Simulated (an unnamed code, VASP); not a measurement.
# SiO2 (amorphous SiO2) in two plane-wave programs

Aim: how closely do two programs agree when they are given the same cell, functional and k mesh? Of the first pair: The structure shown is the start of the unnamed-code relaxation below; VASP solves that cell, so the two are compared at the walk's first step.

Calculated with the unnamed code; plane waves, with VASP 6.6.1 beside it; PBE.

## (1) Starting point

The cell holds 84 atoms: 28 Si and 56 O. Its edges and angles: a = 10.829 Å, b = 10.829 Å, c = 10.829 Å, α = 90.0°, β = 90.0°, γ = 90.0°. As first built, before any earlier steps moved the atoms or strained the cell (in the runner's words): 84 atoms (28 Si, 56 O) placed at random at 2.2 g/cm^3, melted at 5000 K for 10 ps at fixed volume with the Morse and Coulomb pair potential with partial charges (Pedone, Malavasi, Menziani, Cormack and Segre, J. Phys. Chem. B 110, 11780 (2006)). Quenched from 5000 K to 300 K at 50 K/ps and fixed volume, held 5 ps, then minimised at fixed cell.

## (2) the unnamed code: relaxation, PBE

The unnamed code runs on its default PAW (the set named soft_2) files.

The two programs are compared at the cell with which this relaxation starts, whose forces are those of its first step.

input.yaml reads:

```yaml
crystal:
  lattice:
    - [10.8288, 0.0, 0.0]
    - [0.0, 10.8288, 0.0]
    - [0.0, 0.0, 10.8288]
  atoms:
    - { symbol: Si, position: [0.25224, 0.27838, 0.36787] }
    - { symbol: Si, position: [0.1078, 0.71954, 0.57047] }
    - { symbol: Si, position: [0.32185, 0.99523, 0.80569] }
    - { symbol: Si, position: [0.80429, 0.01178, 0.36055] }
    - { symbol: Si, position: [0.85157, 0.30487, 0.06843] }
    - { symbol: Si, position: [0.67632, 0.06167, 0.6164] }
    - { symbol: Si, position: [0.41831, 0.82718, 0.32928] }
    - { symbol: Si, position: [0.19684, 0.86964, 0.16126] }
    - { symbol: Si, position: [0.71133, 0.2823, 0.81068] }
    - { symbol: Si, position: [0.21817, 0.59903, 0.01468] }
    - { symbol: Si, position: [0.66765, 0.81308, 0.77264] }
    - { symbol: Si, position: [0.78207, 0.54892, 0.71302] }
    - { symbol: Si, position: [0.07553, 0.98964, 0.66643] }
    - { symbol: Si, position: [0.3207, 0.56317, 0.44365] }
    - { symbol: Si, position: [0.43512, 0.74308, 0.93138] }
    - { symbol: Si, position: [0.58686, 0.66327, 0.18548] }
    - { symbol: Si, position: [0.99369, 0.18814, 0.4595] }
    - { symbol: Si, position: [0.97837, 0.78158, 0.31961] }
    - { symbol: Si, position: [0.86368, 0.56108, 0.19426] }
    - { symbol: Si, position: [0.47608, 0.19411, 0.9651] }
    - { symbol: Si, position: [0.61969, 0.19199, 0.2122] }
    - { symbol: Si, position: [0.55227, 0.4289, 0.36579] }
    - { symbol: Si, position: [0.05811, 0.10975, 0.04148] }
    - { symbol: Si, position: [0.00626, 0.64905, 0.84051] }
    - { symbol: Si, position: [0.41231, 0.06089, 0.52088] }
    - { symbol: Si, position: [0.25595, 0.31835, 0.08077] }
    - { symbol: Si, position: [0.9109, 0.91265, 0.8761] }
    - { symbol: Si, position: [0.82728, 0.43076, 0.46007] }
    - { symbol: O, position: [0.58398, 0.24691, 0.87916] }
    - { symbol: O, position: [0.6436, 0.9329, 0.68778] }
    - { symbol: O, position: [0.05397, 0.67756, 0.70111] }
    - { symbol: O, position: [0.54683, 0.76376, 0.83931] }
    - { symbol: O, position: [0.13144, 0.86964, 0.59287] }
    - { symbol: O, position: [0.33441, 0.17412, 0.45142] }
    - { symbol: O, position: [0.09947, 0.8525, 0.27306] }
    - { symbol: O, position: [0.50953, 0.7102, 0.06495] }
    - { symbol: O, position: [0.7213, 0.68771, 0.70799] }
    - { symbol: O, position: [0.4579, 0.4984, 0.463] }
    - { symbol: O, position: [0.86051, 0.87635, 0.32729] }
    - { symbol: O, position: [0.10526, 0.58523, 0.92309] }
    - { symbol: O, position: [0.33386, 0.88248, 0.21863] }
    - { symbol: O, position: [0.20392, 0.73261, 0.09045] }
    - { symbol: O, position: [0.33997, 0.63061, 0.93154] }
    - { symbol: O, position: [0.68079, 0.41476, 0.43538] }
    - { symbol: O, position: [0.81273, 0.28542, 0.92346] }
    - { symbol: O, position: [0.72754, 0.17, 0.70859] }
    - { symbol: O, position: [0.71042, 0.42082, 0.7511] }
    - { symbol: O, position: [0.76777, 0.87202, 0.87119] }
    - { symbol: O, position: [0.3832, 0.29967, 0.00941] }
    - { symbol: O, position: [0.84003, 0.51618, 0.58014] }
    - { symbol: O, position: [0.88756, 0.44749, 0.10114] }
    - { symbol: O, position: [0.2692, 0.26767, 0.22103] }
    - { symbol: O, position: [0.54144, 0.29097, 0.29935] }
    - { symbol: O, position: [0.96172, 0.02449, 0.95746] }
    - { symbol: O, position: [0.69333, 0.07958, 0.28229] }
    - { symbol: O, position: [0.01466, 0.72295, 0.45265] }
    - { symbol: O, position: [0.55206, 0.7743, 0.28394] }
    - { symbol: O, position: [0.34855, 0.86594, 0.88277] }
    - { symbol: O, position: [0.8841, 0.57069, 0.81922] }
    - { symbol: O, position: [0.95485, 0.20353, 0.10393] }
    - { symbol: O, position: [0.54976, 0.10866, 0.55172] }
    - { symbol: O, position: [0.97951, 0.78329, 0.90225] }
    - { symbol: O, position: [0.73088, 0.62924, 0.16448] }
    - { symbol: O, position: [0.72956, 0.27634, 0.15157] }
    - { symbol: O, position: [0.22822, 0.46704, 0.08444] }
    - { symbol: O, position: [0.36471, 0.01586, 0.65886] }
    - { symbol: O, position: [0.8653, 0.49423, 0.33073] }
    - { symbol: O, position: [0.04167, 0.1028, 0.57678] }
    - { symbol: O, position: [0.11421, 0.24467, 0.40131] }
    - { symbol: O, position: [0.2231, 0.62698, 0.53887] }
    - { symbol: O, position: [0.89824, 0.30181, 0.48488] }
    - { symbol: O, position: [0.35106, 0.69266, 0.3659] }
    - { symbol: O, position: [0.1583, 0.2219, 0.01298] }
    - { symbol: O, position: [0.26332, 0.43052, 0.39356] }
    - { symbol: O, position: [0.4206, 0.93547, 0.43329] }
    - { symbol: O, position: [0.5393, 0.14557, 0.09481] }
    - { symbol: O, position: [0.76362, 0.02204, 0.50422] }
    - { symbol: O, position: [0.3977, 0.09381, 0.8873] }
    - { symbol: O, position: [0.95006, 0.94647, 0.73417] }
    - { symbol: O, position: [0.14552, 0.99533, 0.0947] }
    - { symbol: O, position: [0.9248, 0.09971, 0.36292] }
    - { symbol: O, position: [0.95448, 0.6748, 0.2174] }
    - { symbol: O, position: [0.17388, 0.01415, 0.78057] }
    - { symbol: O, position: [0.54589, 0.53069, 0.2517] }
kpoints:
  mp_grid: { grid: [1, 1, 1] }
hamiltonian:
  xc: pbe
scf:
  occupations: { method: fermi_dirac, width: 0.025 }
output:
  forces: true
relax:
  f_tol: 0.04
  max_steps: 250
  cell: {}
```

Started as:

```sh
dft run input.yaml --threads 4 --pin off --max-ram 8192MiB --backend cpu --events-out ev --progress --plain --runs-dir out
```

Numbers of over 12 decimals in the logs are rounded to 6 here.

The log of the run:

```text
Engine: dft, aarch64-unknown-linux-gnu
Pseudopotentials: kind: paw
Pseudopotential: Si, paw, valence charge 4, recommended cutoff 420 eV (normal), Si.paw
Pseudopotential: O, paw, valence charge 6, recommended cutoff 420 eV (normal), O.paw
Functional definition: PBE
  parameter kappa = 0.804
  parameter beta = 0.066725
  exchange = pbe_x(kappa = kappa, mu = beta*pi^2/3)
  correlation = pbe_c(beta = beta)
Crystal: 84 atoms, lattice volume = 1269.817 Å³
Basis set: ecut = 420 eV, 24837 PW (Γ), exchange–correlation on 150×150×150 points (8 copies of the dense FFT grid, shifted against one another)
Bands: 308, of which v1, the nominal top of the filled ones, is band 224 counted from 1 (223 counted from 0)
Symmetry: 1 space group operations
Space group: P1 (ITA 1), of the structure as read, at distance tolerance 1.1e-4 Å
k-points: 1
Non-local potential: Si, projectors of the file, l = 0: 2, l = 1: 2, l = 2: 2
Non-local potential: O, projectors of the file, l = 0: 2, l = 1: 2, l = 2: 1
PAW form: soft (Blöchl's): semilocal exchange-correlation on the pseudo side does not see the compensation charge
PAW one-centre angular grid: Si, 110 points (default); XC on 64 Gauss nodes
PAW one-centre angular grid: O, 110 points (default); XC on 64 Gauss nodes
Initial density: superposition of atomic densities (neutral atoms: chi_scale 0, normalization atom), corrected by the library's trained network
Initial wavefunctions: pseudopotential atomic-orbital guess
Functional: x = pbe(κ = 0.804, μ = 0.219515), c = pbe(β = 0.066725)
SCF iter   1: F=—  HF=-49662.812834 eV  |F-HF|=—  |Δ(HF+E_count)|=         —  Δρ=1.89e-3  dr2=3.29e-2  ethr=1.77e-3  ⟨swp⟩=7.0  Hψ=1542  notcnv=0  defer=49
preconditioner: auto → Resta (q_TF=auto, 2.293 Å⁻¹)  ε∞=2.9  [insulator: Δε(μ)=4.544 eV  Ē_g=16.097 eV  σ=0.025 eV  W_gap=1.00  n_scr=250 (ndim 8)  ℏωp=22.1 eV  f_vac=0.240  D(μ)=0.00/eV (n_scr^D=0)  ε∞_Penn≈2.9  vacuum switching on, ρ_ref=1.9e-2 e/Å³]
SCF iter   2: F=—  HF=-49662.816537 eV  |F-HF|=—  |Δ(HF+E_count)|=   3.70e-3  Δρ=9.10e-4  dr2=5.65e-3  ethr=7.33e-6  ⟨swp⟩=2.0  Hψ=529  notcnv=0  defer=78
SCF iter   3: F=—  HF=-49662.821755 eV  |F-HF|=—  |Δ(HF+E_count)|=   5.22e-3  Δρ=3.49e-4  dr2=1.18e-3  ethr=1.26e-6  ⟨swp⟩=2.0  Hψ=413  notcnv=0  defer=78
SCF iter   4: F=—  HF=-49662.822354 eV  |F-HF|=—  |Δ(HF+E_count)|=   5.99e-4  Δρ=7.90e-5  dr2=6.33e-5  ethr=2.64e-7  ⟨swp⟩=2.0  Hψ=411  notcnv=0  defer=78
SCF iter   5: F=—  HF=-49662.821331 eV  |F-HF|=—  |Δ(HF+E_count)|=   1.02e-3  Δρ=3.88e-5  dr2=1.31e-5  ethr=1.41e-8  ⟨swp⟩=2.0  Hψ=454  notcnv=0  defer=78
SCF iter   6: F=—  HF=-49662.821331 eV  |F-HF|=—  |Δ(HF+E_count)|=   4.94e-7  Δρ=8.52e-6  dr2=6.27e-7  ethr=2.92e-9  ⟨swp⟩=2.0  Hψ=446  notcnv=0  defer=78
SCF iter   7: F=-49662.821331 eV  HF=-49662.821331 eV  |F-HF|=3.84e-8  |Δ(HF+E_count)|=   5.52e-7  Δρ=3.02e-6  dr2=9.06e-8  ethr=2.23e-11  ⟨swp⟩=4.0  Hψ=983  notcnv=0
SCF 1 converged in 7 iterations: F = -49662.821331 eV  dr2 = 9.06e-8
  greatest PAW one-centre occupation: 0.866 electrons in one spin orbital (limit 2), on the O atom at site 39 (counted from 0), in its partial waves of l = 0
relax step   1: F+E_penalty+E_count = -49662.82133102 eV  Δ(F+E_penalty+E_count) = +0.000e0 eV  max|allowed force component| = 2.355e0 eV/Å  Δτ_max = 0.0000 Å  P = -0.399 GPa  Ω = 1269.817 Å³  (7 SCF iters, dr2 threshold 1.00e-7 eV, accepted)
Crystal: 84 atoms, lattice volume = 1270.590 Å³
Basis set: ecut = 420 eV, 24877 PW (Γ), exchange–correlation on 150×150×150 points (8 copies of the dense FFT grid, shifted against one another)
Initial density: handed on by an earlier stage of this run
Initial wavefunctions: those handed on with the density
iter 1 solved again at ethr=1.40e-4 eV; its pass at ethr=3.10e-3 eV (dr2=6.25e-1 eV) is discarded
SCF iter   1: F=—  HF=-49665.828936 eV  |F-HF|=—  |Δ(HF+E_count)|=         —  Δρ=8.84e-3  dr2=6.14e-1  ethr=1.40e-4  ⟨swp⟩=11.0  Hψ=1537  notcnv=0  defer=1
preconditioner: auto → Resta (q_TF=auto, 2.293 Å⁻¹)  ε∞=2.9  [insulator: Δε(μ)=4.862 eV  Ē_g=16.193 eV  σ=0.025 eV  W_gap=1.00  n_scr=252 (ndim 8)  ℏωp=22.0 eV  f_vac=0.242  D(μ)=0.00/eV (n_scr^D=0)  ε∞_Penn≈2.9]
SCF iter   2: F=—  HF=-49665.736838 eV  |F-HF|=—  |Δ(HF+E_count)|=   9.21e-2  Δρ=4.63e-3  dr2=1.57e-1  ethr=1.37e-4  ⟨swp⟩=3.0  Hψ=523  notcnv=0  defer=80
SCF iter   3: F=—  HF=-49665.736890 eV  |F-HF|=—  |Δ(HF+E_count)|=   5.21e-5  Δρ=1.87e-3  dr2=3.32e-2  ethr=3.50e-5  ⟨swp⟩=2.0  Hψ=400  notcnv=0  defer=80
SCF iter   4: F=—  HF=-49665.731348 eV  |F-HF|=—  |Δ(HF+E_count)|=   5.54e-3  Δρ=3.49e-4  dr2=1.38e-3  ethr=7.42e-6  ⟨swp⟩=2.0  Hψ=416  notcnv=0  defer=80
SCF iter   5: F=—  HF=-49665.730374 eV  |F-HF|=—  |Δ(HF+E_count)|=   9.75e-4  Δρ=1.07e-4  dr2=1.34e-4  ethr=3.08e-7  ⟨swp⟩=3.0  Hψ=396  notcnv=0  defer=80
[...]
atom  62  O     -0.00116818     0.00114660    -0.00044946
  atom  63  O      0.00004686     0.00068292    -0.00106162
  atom  64  O     -0.00016514    -0.00043872     0.00041531
  atom  65  O      0.00083008     0.00075384     0.00019273
  atom  66  O      0.00008102    -0.00019518     0.00048831
  atom  67  O     -0.00083004     0.00030275     0.00052715
  atom  68  O     -0.00033193    -0.00025952     0.00008960
  atom  69  O     -0.00099617    -0.00057059     0.00012911
  atom  70  O      0.00088653     0.00025532    -0.00055766
  atom  71  O     -0.00204876     0.00197042     0.00042382
  atom  72  O     -0.00077076    -0.00000466     0.00003239
  atom  73  O      0.00066235     0.00036562     0.00008759
  atom  74  O      0.00116547     0.00136986     0.00040161
  atom  75  O     -0.00004822    -0.00062905     0.00013362
  atom  76  O      0.00000567    -0.00093583    -0.00061735
  atom  77  O     -0.00056659     0.00028137     0.00056063
  atom  78  O      0.00118537     0.00086646     0.00027212
  atom  79  O     -0.00194384    -0.00002898     0.00116265
  atom  80  O      0.00019767    -0.00044061     0.00082299
  atom  81  O     -0.00138049     0.00019680    -0.00013191
  atom  82  O      0.00002255    -0.00057645    -0.00046051
  atom  83  O     -0.00024805     0.00096787     0.00044303
  atom  84  O      0.00037635     0.00018768    -0.00006689
  max |Σ_I F_I| component: 2.77e-5 eV/Å
--- Stress (GPa, compression-positive) ---
        0.003873       0.001845      -0.004335
        0.001845      -0.003263      -0.000868
       -0.004335      -0.000868       0.003920
  P = ⅓ Tr σ = 0.0015 GPa (0.015 kbar)
--- Relaxed structure (9 steps of the walk, 9 accepted, 3 SCFs on fresh bases) ---
  F+E_penalty+E_count = -49669.42405518 eV   max|allowed force component| = 2.619e-3 eV/Å   (the final SCF, on the basis selected at the relaxed cell)
  cell:  # Å, volume = 1216.2503 Å³
    - [11.176818, 0.354180, -0.386381]
    - [0.354180, 9.932054, 0.030952]
    - [-0.386381, 0.030952, 10.982285]
  atoms:
    - { symbol: Si, position: [0.229785, 0.275226, 0.356335] }
    - { symbol: Si, position: [0.134509, 0.698828, 0.567254] }
    - { symbol: Si, position: [0.325876, 1.001416, 0.798158] }
    - { symbol: Si, position: [0.799664, 0.000964954, 0.384451] }
    - { symbol: Si, position: [0.835465, 0.302789, 0.072868] }
    - { symbol: Si, position: [0.654617, 0.064688, 0.619435] }
    - { symbol: Si, position: [0.403078, 0.821552, 0.340092] }
    - { symbol: Si, position: [0.189472, 0.873421, 0.166355] }
    - { symbol: Si, position: [0.691151, 0.291230, 0.817872] }
    - { symbol: Si, position: [0.237827, 0.605142, 0.00478044] }
    - { symbol: Si, position: [0.676543, 0.826151, 0.796425] }
    - { symbol: Si, position: [0.791537, 0.549307, 0.716386] }
    - { symbol: Si, position: [0.089400, 0.986244, 0.664589] }
    - { symbol: Si, position: [0.324755, 0.546558, 0.439967] }
    - { symbol: Si, position: [0.452423, 0.743619, 0.940762] }
    - { symbol: Si, position: [0.579770, 0.678428, 0.202449] }
    - { symbol: Si, position: [0.995921, 0.192389, 0.456649] }
    - { symbol: Si, position: [0.991110, 0.769941, 0.321060] }
    - { symbol: Si, position: [0.843396, 0.573223, 0.202606] }
    - { symbol: Si, position: [0.476106, 0.204464, 0.964736] }
    - { symbol: Si, position: [0.627708, 0.173801, 0.203033] }
    - { symbol: Si, position: [0.555963, 0.411429, 0.354485] }
    - { symbol: Si, position: [0.057203, 0.128415, 0.029039] }
    - { symbol: Si, position: [0.025951, 0.630529, 0.815982] }
    - { symbol: Si, position: [0.401397, 0.063815, 0.526315] }
    - { symbol: Si, position: [0.252317, 0.318808, 0.082750] }
    - { symbol: Si, position: [0.925930, 0.922139, 0.850242] }
    - { symbol: Si, position: [0.815565, 0.435531, 0.462523] }
    - { symbol: O, position: [0.561636, 0.280783, 0.875935] }
    - { symbol: O, position: [0.613556, 0.937855, 0.699200] }
    - { symbol: O, position: [0.061476, 0.644011, 0.676353] }
    - { symbol: O, position: [0.578112, 0.755345, 0.874056] }
    - { symbol: O, position: [0.152688, 0.858560, 0.593244] }
    - { symbol: O, position: [0.313021, 0.177842, 0.452826] }
    - { symbol: O, position: [0.093079, 0.860150, 0.270127] }
    - { symbol: O, position: [0.499621, 0.744518, 0.085023] }
    - { symbol: O, position: [0.737411, 0.703412, 0.723126] }
    - { symbol: O, position: [0.457360, 0.463033, 0.451697] }
    - { symbol: O, position: [0.867224, 0.853282, 0.359380] }
    - { symbol: O, position: [0.141060, 0.564950, 0.896055] }
    - { symbol: O, position: [0.322303, 0.899685, 0.229248] }
    - { symbol: O, position: [0.201522, 0.745256, 0.074622] }
    - { symbol: O, position: [0.367102, 0.614273, 0.940956] }
    - { symbol: O, position: [0.681344, 0.383813, 0.437822] }
    - { symbol: O, position: [0.794717, 0.275811, 0.930060] }
    - { symbol: O, position: [0.711134, 0.176260, 0.712867] }
    - { symbol: O, position: [0.698550, 0.439388, 0.754782] }
    - { symbol: O, position: [0.783050, 0.906764, 0.871109] }
    - { symbol: O, position: [0.381078, 0.311020, 0.022173] }
    - { symbol: O, position: [0.816571, 0.541361, 0.573042] }
    - { symbol: O, position: [0.858497, 0.462116, 0.095297] }
    - { symbol: O, position: [0.263909, 0.246366, 0.216990] }
[...]
- { symbol: O, position: [0.748621, 0.010378, 0.520401] }
    - { symbol: O, position: [0.395109, 0.106927, 0.882768] }
    - { symbol: O, position: [0.957350, 0.953694, 0.709261] }
    - { symbol: O, position: [0.145993, 1.011443, 0.094487] }
    - { symbol: O, position: [0.906021, 0.102737, 0.375098] }
    - { symbol: O, position: [0.955155, 0.669907, 0.208673] }
    - { symbol: O, position: [0.178452, 0.020506, 0.784572] }
    - { symbol: O, position: [0.553282, 0.524864, 0.244674] }
```

The job ended after 2 min (4 threads of Arm Neoverse V1, shared host; peak memory 1.4 GiB).

[end of part 1 of 2]

[Lines on the potential files, build, host, timing and source positions are cut from VASP's logs without a mark.]

[Logs are printed without paths, hosts, clocks, repeated set-up lines and the standing remarks that a program may print on its own settings, such as how far it seeks lower states.]

[Hosts, paths, dates, database ids (printed as entryN), source tags and the programs' standing remarks are cut or masked in the printed files.]

[VASP runs that did not converge can be left out without a line of their own.]
